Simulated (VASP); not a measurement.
# YAu (P4/mmm) in VASP: a series of runs

Runs on YAu. Level: PBEsol. Tasks: single point.

Everything below comes from runs of VASP 6.6.1. Logs are shortened: lines on timing, memory, paths and dates and some standing lists are left out, and cuts for length are marked.

### Step 1. The cell of the first run

Symmetry: P4/mmm, No. 123, tetragonal system. The conventional cell has a = 3.995 Å, b = 3.995 Å, c = 2.824 Å, α = 90.00°, β = 90.00°, γ = 90.00°. Y (site symmetry 4/mmm) has 2 Y at 2.82 Å and 8 Au at 3.16 Å within 3.7 Å. Au (site symmetry 4/mmm) has 2 Au at 2.82 Å and 8 Y at 3.16 Å within 3.7 Å.

### Step 2. Single point, PBEsol

Contents of INCAR:

```
PREC = Accurate
ENCUT = 520
EDIFF = 1E-6
ISMEAR = 0
SIGMA = 0.15
LREAL = False
LASPH = True
NELM = 60
ALGO = Fast
ISIF = 2
LWAVE = False
LCHARG = False
GGA = PS
NBANDS = 18
```

Contents of KPOINTS:

```
Automatic mesh
0
Gamma
  16 16 16
```

Contents of POSCAR:

```
YAu
1.0
    3.9950435391      0.0000000000      0.0000000000
    0.0000000000      3.9950435391      0.0000000000
    0.0000000000      0.0000000000      2.8244957821
Y Au
1 1
Direct
    0.5000000000      0.5000000000      0.5000000000
    0.0000000000      0.0000000000      0.0000000000
```

Potentials or basis: VASP PAW PBE potentials, release 64 (Y_sv, Au).

Started as:

```
> cat potpaw_PBE.64/Y_sv/POTCAR potpaw_PBE.64/Au/POTCAR > POTCAR
> mpirun -np 1 vasp_std > vasp.out
```

OUTCAR:

```text
PREC = Accurate
   ENCUT = 520
   EDIFF = 1E-6
   ISMEAR = 0
   LREAL = False
   LASPH = True
   NELM = 60
   ISIF = 2
   GGA = PS

 ion  position               nearest neighbor table
   1  0.500  0.500  0.500-   2 3.16   2 3.16   2 3.16   2 3.16   2 3.16   2 3.16   2 3.16   2 3.16

   2  0.000  0.000  0.000-   1 3.16   1 3.16   1 3.16   1 3.16   1 3.16   1 3.16   1 3.16   1 3.16

  LATTYP: Found a simple tetragonal cell.
 ALAT       =     3.9950435391
 C/A-ratio  =     0.7070000000

  Lattice vectors:

 A1 = (   3.9950435391,   0.0000000000,   0.0000000000)
 A2 = (   0.0000000000,   3.9950435391,   0.0000000000)
 A3 = (   0.0000000000,   0.0000000000,   2.8244957821)

Analysis of symmetry for initial positions (statically):
=====================================================================
 Subroutine PRICEL returns:
 Original cell was already a primitive cell.

 Routine SETGRP: Setting up the symmetry group for a
 simple tetragonal supercell.

 Subroutine GETGRP returns: Found 16 space group operations
 (whereof 16 operations were pure point group operations)
 out of a pool of 16 trial point group operations.

The static configuration has the point symmetry D_4h.

Analysis of symmetry for dynamics (positions and initial velocities):
=====================================================================
 Subroutine PRICEL returns:
 Original cell was already a primitive cell.

 Routine SETGRP: Setting up the symmetry group for a
 simple tetragonal supercell.

 Subroutine GETGRP returns: Found 16 space group operations
 (whereof 16 operations were pure point group operations)
 out of a pool of 16 trial point group operations.

The dynamic configuration has the point symmetry D_4h.

 Subroutine INISYM returns: Found 16 space group operations
 (whereof 16 operations are pure point group operations),
 and found     1 'primitive' translations

----------------------------------------------------------------------------------------

                                     Primitive cell

  volume of cell :      45.0800

  direct lattice vectors                    reciprocal lattice vectors
     3.995043539  0.000000000  0.000000000     0.250310163  0.000000000  0.000000000
     0.000000000  3.995043539  0.000000000     0.000000000  0.250310163  0.000000000
     0.000000000  0.000000000  2.824495782     0.000000000  0.000000000  0.354045492

  length of vectors
[... 74 lines left out ...]
   ISTART =      0    job   : 0-new  1-cont  2-samecut
   ICHARG =      2    charge: 1-file 2-atom 10-const
   ISPIN  =      1    spin polarized calculation?
   LNONCOLLINEAR =      F non collinear calculations
   LSORBIT =      F    spin-orbit coupling
   LASPH  =      T    aspherical Exc in radial PAW
   ENCUT  =  520.0 eV  38.22 Ry    6.18 a.u.   7.43  7.43  5.25*2*pi/ulx,y,z
   NELM   =     60;   NELMIN=  2; NELMDL= -5     # of ELM steps
   EDIFF  = 0.1E-05   stopping-criterion for ELM
   LREAL  =      F    real-space projection
   EDIFFG = 0.1E-04   stopping-criterion for IOM
   NSW    =      0    number of steps for IOM
   IBRION =     -1    ionic relax: 0-MD 1-quasi-New 2-CG
   NFREE  =      0    steps in history (QN), initial steepest desc. (CG)
   ISIF   =      2    stress and relaxation
   ISYM   =      2    0-nonsym 1-usesym 2-fastsym
   POTIM  = 0.5000    time-step for ionic-motion
   TEBEG  =    0.0;   TEEND  =   0.0 temperature during run
   PSTRESS=    0.0 pullay stress
   NELECT =      22.0000    total number of electrons
   NUPDOWN=      -1.0000    fix difference up-down
   EMIN   =  10.00;   EMAX   =-10.00  energy-range for DOS
   EFERMI =   0.00;   METHOD = LEGACY
   ISMEAR =     0;   SIGMA  =   0.15  broadening in eV -4-tet -1-fermi 0-gaus
   EFERMI_NEDOS =   21; number of points for ismear=-14 and -15
   IALGO  =     68    algorithm
   IMIX   =      4    mixing-type and parameters
     AMIX     =   0.40;   BMIX     =  1.00
     AMIX_MAG =   1.60;   BMIX_MAG =  1.00
  volume/ion in A,a.u.               =      22.54       152.11
  Fermi-wavevector in a.u.,A,eV,Ry     =   1.288905  2.435678 22.603050  1.661277
  Thomas-Fermi vector in A             =   2.420831
   LORBIT       =      0    0 simple, 1 ext, 2 COOP (PROOUT), +10 PAW based schemes
   GGA     = PS    functional components
   LHFCALC =     F    Hartree Fock is set to
   AEXX    =    0.0000 exact exchange contribution
   IVDW    =     0    specifies the selected vdW correction
   LEPSILON=     F    determine dielectric tensor
   LRPA    =     F    only Hartree local field effects (RPA)
 non-spin polarized calculation
 RMM-DIIS sequential band-by-band and
 Gauss-broadening in eV      SIGMA  =   0.15
  energy-cutoff  :      520.00
  volume of cell :       45.08
 maximum number of plane-waves:      1248
 NGX is ok and might be reduce to    30
   NGX = 15   NGY = 15   NGZ = 11

 number of electron      22.0000003 magnetization

 Free energy of the ion-electron system (eV)
  ---------------------------------------------------
  ext. energy  EPLUGINS =         0.00000000
  ---------------------------------------------------
  free energy    TOTEN  =       -11.78277067 eV

  energy without entropy =      -11.76223206  energy(sigma->0) =      -11.77250137

 E-fermi :   5.8890     XC(G=0): -11.1827

 val. band max:        5.8878164034   @ k =   0.3125   0.3125   0.1875
 cond. band min:       5.8899161326   @ k =   0.2500   0.0000   0.0000
 fundamental gap:      0.0020997292
 Fermi energy:         5.8890261248

 k-point     1 :       0.0000    0.0000    0.0000
  band No.  band energies     occupation
      1     -36.7340      2.00000
      2     -16.6884      2.00000
      3     -16.6884      2.00000
      4     -15.6965      2.00000
      5      -1.6722      2.00000
      6       0.0409      2.00000
[... 481 lines left out ...]
      5      -0.6742      2.00000
      6       0.9466      2.00000
[... 10 lines left out ...]
     17      13.7256      0.00000
     18      15.2772      0.00000

 [... further k-points ...]
[... 5 lines left out ...]
  --------------------------------------------------------------------------------------
  -------------------------------------------------------------------------------------
  Total       -2.5085889     -2.5085889      4.1072542      0.0000000      0.0000000      0.0000000
  in kB      -89.1571388    -89.1571388    145.9749052      0.0000000      0.0000000      0.0000000
  external PRESSURE =     -10.7797908 kB  Pullay stress =       0.0000000 kB

 VOLUME and BASIS-vectors are now :
 -----------------------------------------------------------------------------
  energy-cutoff  :      520.00
  volume of cell :       45.08
      direct lattice vectors                 reciprocal lattice vectors
     3.995043539  0.000000000  0.000000000     0.250310163  0.000000000  0.000000000
     0.000000000  3.995043539  0.000000000     0.000000000  0.250310163  0.000000000
     0.000000000  0.000000000  2.824495782     0.000000000  0.000000000  0.354045492

 POSITION                                       TOTAL-FORCE (eV/Angst)
 -----------------------------------------------------------------------------------
      1.99752      1.99752      1.41225         0.000000      0.000000      0.000000
      0.00000      0.00000      0.00000         0.000000      0.000000      0.000000
 -----------------------------------------------------------------------------------
    total drift:                                0.000000      0.000000      0.000000

  FREE ENERGIE OF THE ION-ELECTRON SYSTEM (eV)
  ---------------------------------------------------
  free  energy   TOTEN  =       -11.7827706697 eV

  energy  without entropy=      -11.7622320624  energy(sigma->0) =      -11.77250137
```

stdout:

```text
POSCAR found type information on POSCAR Y Au
 POSCAR found :  2 types and       2 ions
 scaLAPACK will be used
 -----------------------------------------------------------------------------
|                                                                             |
|                                                                             |
[... 18 lines left out ...]
WARNING in EDDRMM: call to ZHEGV failed, returncode =   6  3     13
WARNING in EDDRMM: call to ZHEGV failed, returncode =   8  4     12
WARNING in EDDRMM: call to ZHEGV failed, returncode =   8  4     16
WARNING in EDDRMM: call to ZHEGV failed, returncode =   6  3     10
WARNING in EDDRMM: call to ZHEGV failed, returncode =   6  3     11
WARNING in EDDRMM: call to ZHEGV failed, returncode =   6  3     12
WARNING in EDDRMM: call to ZHEGV failed, returncode =   8  4     16
WARNING in EDDRMM: call to ZHEGV failed, returncode =   6  3     15
```

It took 10 min on 1 thread of Intel Xeon 8259CL, shared host; peak memory 0.48 GiB.

Results:

```yaml
Free_energy: -11.7828 eV
Pressure: -1.1 GPa
Band_gap_on_the_k_mesh: zero (bands 11 and 12 overlap by 3.01 eV)
```

Caveat: the stress differs along the axes, from -9 to 15 GPa; the PAW data sets were made with another functional, which shifts forces and pressure a little; spin-orbit coupling is left out, which moves the levels of the heavy elements.

### Step 3. Single point, PBEsol

Contents of INCAR:

```
PREC = Accurate
ENCUT = 520
EDIFF = 1E-6
ISMEAR = 0
SIGMA = 0.15
LREAL = F
LASPH = T
NELM = 80
ALGO = Fast
ISIF = 2
LWAVE = F
LCHARG = F
GGA = PS
NBANDS = 18
```

KPOINTS is that of step 2.

Contents of POSCAR:

```
YAu
1.0
    3.1708681583      0.0000000000      0.0000000000
    0.0000000000      3.1708681583      0.0000000000
    0.0000000000      0.0000000000      4.4836075759
Y Au
1 1
Direct
    0.5000000000      0.5000000000      0.5000000000
    0.0000000000      0.0000000000      0.0000000000
```

Potentials or basis: VASP PAW PBE potentials, release 64 (Y_sv, Au).

Started as:

```
> cat potpaw_PBE.64/Y_sv/POTCAR potpaw_PBE.64/Au/POTCAR > POTCAR
> mpirun -np 1 vasp_std > vasp.out
```

Run time: 9.1 min. Hardware: 1 thread of Intel Xeon 8259CL, shared host; peak memory 0.48 GiB.

Results (log left out):

* Free energy: -12.0114 eV
* Pressure: -3.4 GPa
* Band gap on the k mesh: zero (bands 11 and 12 overlap by 2.68 eV)

Stress tensor (GPa, compression positive):
```
  1.00   0.00   0.00
  0.00   1.00   0.00
  0.00   0.00 -12.14
```

Levels at points of the mesh, in eV from the Fermi level:
| k point | band 8 | band 9 | band 10 | band 11 | band 12 | band 13 | band 14 | band 15 |
| --- | --- | --- | --- | --- | --- | --- | --- | --- |
| (0.00, 0.00, 0.00) | -4.01 | -4.01 | -3.34 | -0.07 | 0.44 | 1.90 | 4.87 | 4.87 |
| (0.50, 0.00, 0.00) | -3.99 | -3.78 | -2.53 | -1.30 | -0.70 | 0.27 | 2.82 | 4.60 |
| (0.50, 0.50, 0.00) | -5.20 | -2.65 | -0.96 | 1.74 | 1.74 | 2.99 | 2.99 | 3.72 |
| (0.00, 0.00, 0.50) | -3.87 | -3.87 | -3.78 | -3.32 | -0.48 | 1.97 | 3.40 | 3.40 |
| (0.50, 0.00, 0.50) | -4.11 | -3.94 | -1.75 | -0.20 | 0.38 | 0.72 | 3.60 | 4.45 |
| (0.50, 0.50, 0.50) | -3.90 | -2.65 | -2.17 | -0.94 | -0.94 | 1.70 | 3.93 | 7.55 |

Caveat: the stress differs along the axes, from -12 to 1 GPa; the PAW data sets were made with another functional, which shifts forces and pressure a little; spin-orbit coupling is left out, which moves the levels of the heavy elements.
